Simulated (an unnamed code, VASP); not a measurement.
# Cross-check of Ta3VSe2 between VASP and the unnamed code, part 2 of 2

Aim: how closely do two programs agree when they are given the same cell, functional and k mesh? The cell is invented: As first built, before any earlier steps moved the atoms: it takes the Ta4SeS structure with some of its atoms replaced by other elements, volume scaled by an estimate. It may not be a known or stable phase. The cell comes out of the VASP series on this material, whose earlier steps may have relaxed, scaled or displaced it; both programs get it as it stands.

VASP 6.6.1 and the unnamed code.

So far: The starting structure; VASP: single point, PBE.

**3. The unnamed code: single point, PBE**

Level of this step: the unnamed code beside VASP: Kohn-Sham DFT, plane waves, PBE (unnamed code).

The unnamed code runs on its default PAW (the set named soft_2) files.

The same cell, functional, mesh and smearing now go to the unnamed code, which takes its cutoff from its data sets.

Contents of input.yaml:

```yaml
crystal:
  lattice:
    - [3.3351968318, 0.0, 0.0]
    - [0.0, 3.3351968318, 0.0]
    - [0.0, 0.0, 10.2768044105]
  atoms:
    - { symbol: Ta, position: [0.5, 0.5, 0.2322675592] }
    - { symbol: Ta, position: [0.5, 0.5, 0.9195633029] }
    - { symbol: Ta, position: [0.0, 0.0, 0.0723500317] }
    - { symbol: Se, position: [0.5, 0.5, 0.6554841304] }
    - { symbol: Se, position: [0.0, 0.0, 0.3547859068] }
    - { symbol: V, position: [0.0, 0.0, 0.7655480689], spin: 2.0 }
hamiltonian:
  xc: pbe
  pseudopotentials: { kind: paw }
magnetization:
  spin_polarized: true
kpoints:
  mp_grid: { grid: [7, 7, 3] }
scf:
  occupations: { method: fermi_dirac, width: 0.05 }
  n_extra_bands: 8
output:
  forces: true
  stress: true
  eigenvalues: true
```

On the command line:

```sh
$ dft run input.yaml --threads 4 --pin off --max-ram 9216MiB --backend cpu --events-out ev --progress --plain --runs-dir out
```

Numbers of over 12 decimals in the logs are rounded to 6 here.

The program printed:

```text
Warning: the band count 50 (scf.n_extra_bands) hosts the net moment |M| = 2.0000 μB (N_el = 84) but caps the reachable moment at 2·n_bands − N_el = 16.0000 μB, below the 52 bands that the automatic rule leaves for it — a moment growing past the seed, or the majority channel's smearing tail, pins there with fewer empty majority states than that count leaves; raise or omit scf.n_extra_bands unless the cap is intended
scf.n_extra_bands = 8 over 42 filled bands (N_el = 84.0): the run solves 50 bands
Engine: dft, aarch64-unknown-linux-gnu
Pseudopotentials: kind: paw
Pseudopotential: Ta, paw, valence charge 13, recommended cutoff 420 eV (normal), Ta.paw
Pseudopotential: Se, paw, valence charge 16, recommended cutoff 420 eV (normal), Se.paw
Pseudopotential: V, paw, valence charge 13, recommended cutoff 420 eV (normal), V.paw
Functional definition: PBE
  parameter kappa = 0.804
  parameter beta = 0.066725
  exchange = pbe_x(kappa = kappa, mu = beta*pi^2/3)
  correlation = pbe_c(beta = beta)
Crystal: 6 atoms, lattice volume = 114.314 Å³
Basis set: ecut = 420 eV, 2251 PW (Γ), exchange–correlation on 48×48×144 points (8 copies of the dense FFT grid, shifted against one another)
Bands: 50, of which v1, the nominal top of the filled ones, is band 42 counted from 1 (41 counted from 0)
Symmetry: 8 space group operations
Space group: P4mm (ITA 99), of the structure as read, at distance tolerance 4.9e-5 Å
Magnetic group: BNS 99.163 (UNI 823), of the structure as read, at distance tolerance 4.9e-5 Å
k-points: 20 of 147 (time reversal used)
Non-local potential: Ta, projectors of the file, l = 0: 3, l = 1: 2, l = 2: 2, l = 3: 1
Non-local potential: Se, projectors of the file, l = 0: 2, l = 1: 2, l = 2: 3, l = 3: 1
Non-local potential: V, projectors of the file, l = 0: 3, l = 1: 2, l = 2: 3, l = 3: 1
PAW form: soft (Blöchl's): semilocal exchange-correlation on the pseudo side does not see the compensation charge
PAW one-centre angular grid: Ta, 590 points (default); XC on 64 Gauss nodes
PAW one-centre angular grid: Se, 590 points (default); XC on 64 Gauss nodes
PAW one-centre angular grid: V, 590 points (default); XC on 64 Gauss nodes
Initial density: superposition of atomic densities (chi_scale 0.1, normalization cell, long waves 93 % of neutral atoms (reshape's long-wave potential 1.93 eV rms, cloud 2.90 Å wide))
Starting moments: Σ|m| = 2 μB on 1 of 6 sites
Initial wavefunctions: pseudopotential atomic-orbital guess
Functional: x = pbe(κ = 0.804, μ = 0.219515), c = pbe(β = 0.066725)
SCF iter   1: F=—  HF=-43664.920811 eV  |F-HF|=—  |Δ(HF+E_count)|=         —  Δρ=6.93e-2 (↑6.79e-2 ↓6.93e-2)  dr2=1.98e2  dr2_m=1.63e0  M=0.243 μB ∫|m|=0.595 μB  β_m=0.30  ethr=3.10e-3  ⟨swp⟩=6.8  Hψ=7844  notcnv=0
Mixer restart at iter 1: flushing history
preconditioner: auto → Kerker (q_TF=auto, 2.592 Å⁻¹)  [metal: Δε(μ)=0.023 eV  Ē_g=5.606 eV  σ=0.050 eV  W_gap=0.12  n_scr=28 (ndim 8)  ℏωp=19.6 eV  f_vac=0.014  D(μ)=2.73/eV (n_scr^D=18)]
spin=Collinear: Kerker preconditioning applied to the charge; magnetization (m = ρ↑ − ρ↓) channel mixes plain (no charge-response kernel on spin).
SCF iter   2: F=—  HF=-43658.328396 eV  |F-HF|=—  |Δ(HF+E_count)|=    6.59e0  Δρ=4.89e-2 (↑4.48e-2 ↓4.89e-2)  dr2=1.00e2  dr2_m=8.83e-1  M=0.253 μB ∫|m|=0.518 μB  β_m=0.59  ethr=3.10e-3  ⟨swp⟩=3.1  Hψ=3353  notcnv=0  defer=8
SCF iter   3: F=—  HF=-43651.346317 eV  |F-HF|=—  |Δ(HF+E_count)|=    6.98e0  Δρ=1.45e-2 (↑1.29e-2 ↓1.45e-2)  dr2=1.21e1  dr2_m=1.18e-2  M=0.189 μB ∫|m|=0.338 μB  β_m=0.67  ethr=3.10e-3  ⟨swp⟩=4.7  Hψ=5107  notcnv=0  defer=14
SCF iter   4: F=—  HF=-43650.127736 eV  |F-HF|=—  |Δ(HF+E_count)|=    1.22e0  Δρ=8.93e-3 (↑8.38e-3 ↓8.93e-3)  dr2=1.20e0  dr2_m=2.71e-3  M=0.165 μB ∫|m|=0.228 μB  β_m=0.83  ethr=3.10e-3  ⟨swp⟩=4.0  Hψ=3406  notcnv=0  defer=12
SCF iter   5: F=—  HF=-43650.016232 eV  |F-HF|=—  |Δ(HF+E_count)|=   1.12e-1  Δρ=5.09e-3 (↑5.09e-3 ↓4.26e-3)  dr2=2.90e-1  dr2_m=9.46e-3  M=0.263 μB ∫|m|=0.313 μB  β_m=0.86  ethr=1.43e-3  ⟨swp⟩=3.3  Hψ=3287  notcnv=0  defer=14
SCF iter   6: F=—  HF=-43649.989849 eV  |F-HF|=—  |Δ(HF+E_count)|=   2.64e-2  Δρ=3.85e-3 (↑1.84e-3 ↓3.85e-3)  dr2=1.15e-1  dr2_m=4.52e-3  M=0.340 μB ∫|m|=0.413 μB  β_m=0.93  ethr=3.45e-4  ⟨swp⟩=3.3  Hψ=2784  notcnv=0  defer=13
SCF iter   7: F=—  HF=-43649.982069 eV  |F-HF|=—  |Δ(HF+E_count)|=   7.78e-3  Δρ=6.03e-3 (↑6.03e-3 ↓1.17e-3)  dr2=6.14e-2  dr2_m=1.02e-2  M=0.515 μB ∫|m|=0.646 μB  β_m=0.96  ethr=1.36e-4  ⟨swp⟩=4.0  Hψ=3677  notcnv=0  defer=13
SCF iter   8: F=—  HF=-43649.993244 eV  |F-HF|=—  |Δ(HF+E_count)|=   1.12e-2  Δρ=1.67e-3 (↑1.67e-3 ↓1.63e-3)  dr2=3.54e-2  dr2_m=1.72e-3  M=0.574 μB ∫|m|=0.746 μB  β_m=0.97  ethr=7.31e-5  ⟨swp⟩=3.4  Hψ=3924  notcnv=0  defer=13
SCF iter   9: F=—  HF=-43649.991438 eV  |F-HF|=—  |Δ(HF+E_count)|=   1.81e-3  Δρ=1.02e-3 (↑1.02e-3 ↓7.80e-4)  dr2=1.15e-3  dr2_m=7.43e-4  M=0.596 μB ∫|m|=0.792 μB  β_m=0.97  ethr=4.21e-5  ⟨swp⟩=2.1  Hψ=2603  notcnv=0  defer=12
SCF iter  10: F=—  HF=-43649.991163 eV  |F-HF|=—  |Δ(HF+E_count)|=   2.76e-4  Δρ=5.04e-4 (↑5.04e-4 ↓5.02e-4)  dr2=1.98e-3  dr2_m=3.49e-6  M=0.620 μB ∫|m|=0.844 μB  β_m=0.91  ethr=1.37e-6  ⟨swp⟩=2.4  Hψ=3790  notcnv=0  defer=13
SCF iter  11: F=—  HF=-43649.991260 eV  |F-HF|=—  |Δ(HF+E_count)|=   9.74e-5  Δρ=1.90e-4 (↑1.72e-4 ↓1.90e-4)  dr2=3.63e-4  dr2_m=7.96e-7  M=0.622 μB ∫|m|=0.850 μB  β_m=0.89  ethr=1.37e-6  ⟨swp⟩=2.0  Hψ=3546  notcnv=0  defer=12
SCF iter  12: F=—  HF=-43649.991216 eV  |F-HF|=—  |Δ(HF+E_count)|=   4.45e-5  Δρ=7.88e-5 (↑7.88e-5 ↓4.95e-5)  dr2=4.12e-5  dr2_m=6.61e-7  M=0.624 μB ∫|m|=0.855 μB  β_m=0.94  ethr=4.32e-7  ⟨swp⟩=2.0  Hψ=3526  notcnv=0  defer=12
SCF iter  13: F=—  HF=-43649.991223 eV  |F-HF|=—  |Δ(HF+E_count)|=   7.24e-6  Δρ=8.67e-5 (↑8.67e-5 ↓2.28e-5)  dr2=1.53e-5  dr2_m=2.22e-6  M=0.624 μB ∫|m|=0.855 μB  β_m=0.91  ethr=4.90e-8  ⟨swp⟩=2.0  Hψ=2542  notcnv=0  defer=12
SCF iter  14: F=—  HF=-43649.991223 eV  |F-HF|=—  |Δ(HF+E_count)|=   2.90e-8  Δρ=2.33e-5 (↑1.12e-5 ↓2.33e-5)  dr2=3.73e-6  dr2_m=6.35e-8  M=0.624 μB ∫|m|=0.857 μB  β_m=0.90  ethr=1.82e-8  ⟨swp⟩=2.0  Hψ=3161  notcnv=0  defer=12
SCF iter  15: F=—  HF=-43649.991223 eV  |F-HF|=—  |Δ(HF+E_count)|=   7.43e-8  Δρ=1.26e-5 (↑1.26e-5 ↓4.90e-6)  dr2=6.62e-7  dr2_m=2.29e-8  M=0.625 μB ∫|m|=0.858 μB  β_m=0.95  ethr=4.44e-9  ⟨swp⟩=1.6  Hψ=2257  notcnv=0  defer=12
SCF iter  16: F=—  HF=-43649.991223 eV  |F-HF|=—  |Δ(HF+E_count)|=   6.28e-9  Δρ=2.81e-6 (↑2.81e-6 ↓2.27e-6)  dr2=1.01e-7  dr2_m=1.52e-10  M=0.625 μB ∫|m|=0.857 μB  β_m=0.93  ethr=7.89e-10  ⟨swp⟩=2.0  Hψ=2283  notcnv=0  defer=12
SCF iter  17: F=—  HF=-43649.991223 eV  |F-HF|=—  |Δ(HF+E_count)|=  6.55e-10  Δρ=6.64e-7 (↑4.74e-7 ↓6.64e-7)  dr2=5.00e-9  dr2_m=4.44e-11  M=0.625 μB ∫|m|=0.857 μB  β_m=0.79  ethr=1.21e-10  ⟨swp⟩=2.0  Hψ=3518  notcnv=0  defer=12
SCF iter  18: F=-43649.991223 eV  HF=-43649.991223 eV  |F-HF|=6.16e-9  |Δ(HF+E_count)|=   1.40e-9  Δρ=8.11e-7 (↑8.11e-7 ↓6.19e-7)  dr2=6.77e-9  dr2_m=1.59e-11  M=0.625 μB ∫|m|=0.857 μB  ethr=5.96e-12  ⟨swp⟩=4.5  Hψ=6662  notcnv=0
SCF 1 converged in 18 iterations: F = -43649.991223 eV  dr2 = 6.77e-9
  greatest PAW one-centre occupation: 1.000 electrons in one spin orbital (limit 2), on the Se atom at site 4 (counted from 0), in its partial waves of l = 2
SCF converged after 18 iterations
Magnetization: 0.6245 μB (42.3123 up, 41.6877 down)
Absolute magnetization: 0.8569 μB (∫|ρ↑−ρ↓|, with the PAW one-centre terms)
Spin contamination: 0.0465 ħ² per cell (⟨S²⟩ above its minimum at these occupations)
Per-site moments (μB) at R_I (Å): [(0.050968, 1.102780), (-0.045429, 1.119480), (-0.00322932, 1.168706), (-0.019344, 1.078920), (0.0016242, 1.102780), (0.554453, 1.078920)]
Free energy (F): -43649.991223 eV
Harris-Foulkes:  -43649.991223 eV  (|F-HF|=6.16e-9)
Internal energy: -43649.959445 eV  (E = F + TS)
E sigma→0 (E₀):  -43649.975334 eV
Entropy (-TS):   -0.031778 eV (-5.296 meV/atom)
Fermi energy:    15.165485 eV
--- Per-component energies (eV) ---
  E_band       = -1222.929232
  E_kinetic    = 1672.203618
  E_local      = -7895.407533  (includes V_loc(G=0)·N_el)
  E_nonlocal   = -1191.458963
  E_hartree    = 3633.832012
  E_xc         = -995.303775
  E_vxc        = -975.328418  (∫ρ·V_xc dr)
  E_paw        = -30126.313779  (= ΣΔE_a)
  E_vpaw       = -100.599816  (= ΣTr[D̂ρ^β])
  E_aug_tail   = -0.000475  (compensation charges beyond the density's cutoff)
  E_ewald      = -8747.510550
  E_smearing   = -0.031778  (= −TS)
  E_closure    = 0.000000  (closes the sum)
  Σ components = -43649.991223   (vs F -43649.991223, Δ=0.00e0)
--- Forces (eV/Å), atoms counted from 1 ---
  atom   1  Ta    -0.00000000    -0.00000000    -0.16281402
  atom   2  Ta     0.00000000    -0.00000000     0.04481879
  atom   3  Ta     0.00000000     0.00000000     0.03725766
  atom   4  Se    -0.00000000     0.00000000    -0.01347558
  atom   5  Se     0.00000000     0.00000000     0.10815434
  atom   6  V      0.00000000     0.00000000    -0.01405573
  max |Σ_I F_I| component: 1.15e-4 eV/Å
--- Stress (GPa, compression-positive) ---
        0.030318      -0.000000       0.000000
       -0.000000       0.030318      -0.000000
        0.000000      -0.000000       0.717064
  P = ⅓ Tr σ = 0.2592 GPa (2.592 kbar)
--- Band table (eV; the first three rows and the last of 40) ---
  k-point 0 ↑: bands = [... 38 lower, 14.2025, 14.7807, 15.2104, 15.2104, 15.6102, 15.6102, 15.6665, 16.0287, ... 4 higher]
  k-point 1 ↑: bands = [... 38 lower, 14.2121, 14.7808, 15.2075, 15.2075, 15.5969, 15.5969, 15.6662, 15.9525, ... 4 higher]
  k-point 2 ↑: bands = [... 38 lower, 14.3689, 14.6040, 14.8729, 15.1035, 15.3092, 15.5010, 15.8889, 16.0429, ... 4 higher]
  k-point 19 ↓: bands = [... 38 lower, 13.4766, 13.5447, 14.5304, 14.7232, 16.0333, 16.3059, 16.5032, 17.1451, ... 4 higher]
```

Run time: 14 s. Hardware: 4 threads of Arm Neoverse V1, shared host; peak memory 0.53 GiB.

The column dr2 measures how far the density is from self-consistency, as an energy; F and HF (Harris–Foulkes) agree once it is small.

The run ends at a pressure of 0.26 GPa, with forces up to 0.16 eV/Å.

**4. Side by side**

Known differences besides the PAW data sets themselves: the data sets hold 84 valence electrons in the unnamed code (default PAW (the set named soft_2) files) and 58 in VASP; the cutoff is 420 eV in the unnamed code and 400 eV in VASP; VASP leaves aspherical gradient terms in its spheres out (LASPH is not set), the unnamed code keeps them; site moments are counted in spheres of each program's own size. Total energies have different zeros and are not compared.

Both answers:

```csv
quantity,unnamed code,VASP,difference
pressure (GPa),0.26,0.06,+0.20
total moment (μB),0.62,0.00,+0.63
moment on V6 (μB),0.55,0.00,+0.56
moment on Ta1 (μB),0.05,0.00,+0.05
```

Forces (eV/Å; atoms numbered as in POSCAR):

```csv
atom,"unnamed code x, y, z","VASP x, y, z"
Ta1,"0.000, 0.000, -0.163","0.000, 0.000, -0.142"
Ta2,"0.000, 0.000, 0.045","0.000, 0.000, 0.013"
Ta3,"0.000, 0.000, 0.037","0.000, 0.000, 0.005"
Se4,"0.000, 0.000, -0.013","0.000, 0.000, -0.026"
Se5,"0.000, 0.000, 0.108","0.000, 0.000, 0.122"
V6,"0.000, 0.000, -0.014","0.000, 0.000, 0.027"
```

The forces differ by 16 meV/Å r.m.s., which is 35.1 % of the r.m.s. force of 0.05 eV/Å (both taken over all components). By their total or site moments the two runs ended in different magnetic states; the other differences may follow from that, so they don't measure the programs' precision. The unnamed code's pressure holds a Pulay correction of 0.04 GPa; VASP's holds none.

**5. What moves the difference**

The difference is large enough to ask for its cause, so further runs change the set-up of one program at a time, as the table lists.

```csv
run,difference in total moment (μB)
as above,0.63
"a start from the moments at which VASP ended, with the unnamed code's search for lower states switched off",0.63
The unnamed code's larger PAW set (cutoff 930 eV),0.63
```

Wall times of the further runs, in the table's order: the unnamed code 14 s and the unnamed code 81 s, on 4 threads of Arm Neoverse V1, shared host.

**6. What came out**

- difference in total moment (single point, PBE): 0.63 μB
- r.m.s. force difference (single point, PBE): 16 meV/Å

**Reading.** The r.m.s. force difference is 16 meV/Å (single point, PBE), beyond the 12 meV/Å picked in this series as the mark of a large difference. The runs ended with unlike moments, so this pair says little about numerical agreement. Also far apart in the single point, PBE pair: the r.m.s. force difference, 16 meV/Å. For single point, PBE: no further run halves the difference in total moment; only the unnamed code's side was varied. 1 further run on this material is not shown. How closely two codes agree says nothing of how well the functional describes the real material.

[Lines on the potential files, build, host, timing and source positions are cut from VASP's logs without a mark.]

[Logs are printed without paths, hosts, clocks, repeated set-up lines and the standing remarks that a program may print on its own settings, such as how far it seeks lower states.]

[Hosts, paths, dates, database ids (printed as entryN), source tags and the programs' standing remarks are cut or masked in the printed files.]
